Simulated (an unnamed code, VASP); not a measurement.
**One calculation of YIn, two programs**

The input INCAR:

```
PREC     = Accurate       # precision mode
ENCUT    = 520            # plane-wave cutoff, eV
EDIFF    = 1E-6           # SCF threshold, eV
ISMEAR   = 0              # smearing method
SIGMA    = 0.15           # smearing width, eV
LREAL    = F              # projectors in reciprocal space
LASPH    = T              # aspherical terms in the spheres
NELM     = 100            # most SCF steps
ALGO     = Fast           # electronic algorithm
ISIF     = 2              # what is computed and relaxed
LWAVE    = F              # write WAVECAR
LCHARG   = F              # write CHGCAR
GGA      = PS             # functional
NBANDS   = 19             # bands
```

Contents of KPOINTS:

```
regular mesh
0
Gamma
  14 14 14
```

Contents of POSCAR:

```
YIn
1.0
    3.3886446678      0.0000000000      0.0000000000
    0.0000000000      3.3886446678      0.0000000000
    0.0000000000      0.0000000000      5.1429460123
Y In
1 1
Direct
    0.5000000000      0.5000000000      0.5000000000
    0.0000000000      0.0000000000      0.0000000000
```

Input for the unnamed code:

```yaml
crystal:
  lattice:
    - [3.3886446678, 0.0, 0.0]
    - [0.0, 3.3886446678, 0.0]
    - [0.0, 0.0, 5.1429460123]
  atoms:
    - { symbol: "Y", position: [0.5, 0.5, 0.5] }
    - { symbol: In, position: [0.0, 0.0, 0.0] }
basis:
  ecutwfc: 420
kpoints:
  mp_grid: { grid: [14, 14, 14] }
hamiltonian:
  xc: pbesol
scf:
  occupations: { method: gaussian, width: 0.15 }
output:
  forces: true
  stress: true
  eigenvalues: true
```

Alike in both runs: task single point; functional PBEsol; k mesh 14 × 14 × 14; occupations gaussian, width 0.15 eV; no spin polarisation.

```csv
,VASP,unnamed code
version,VASP 6.6.1,unnamed code
potentials or method,"VASP PAW PBE potentials, release 64 (Y_sv, In_d), cutoff 520 eV","scalar-relativistic, plane waves, PAW"
valence electrons in the cell,24,24
```

VASP gave:

* gap on the k mesh at the Fermi level (eV): none
* pressure (GPa): -7.2
* traceless stress, the component that is largest in VASP (GPa): -4.92

**Question.** Which values does the unnamed code return?

**Answer.** gap on the k mesh at the Fermi level (eV): none; pressure (GPa): -7.2; traceless stress, the component that is largest in VASP (GPa): -4.93.

VASP's potentials were made for PBE, not for PBEsol. A gap of «none» marks a metal or a gap that the smearing closes.

Run times:

|  | unnamed code | VASP |
| --- | --- | --- |
| wall time | 6.8 s | not given |
| run on | 1 thread | 1 core |
| processor | Intel Xeon 6975P-C (Granite Rapids) | Intel Xeon 6975P-C |
| launch command | `dft run input.yaml --threads 1 --pin off --max-ram 2048MiB --backend cpu --events-out ev --progress --plain --runs-dir out` | `mpirun -np 1 vasp_std > vasp.out` |

Each time is that of a single run on a shared host, so it is rough. A time includes anything else that the run computed. The unnamed code was a development build.
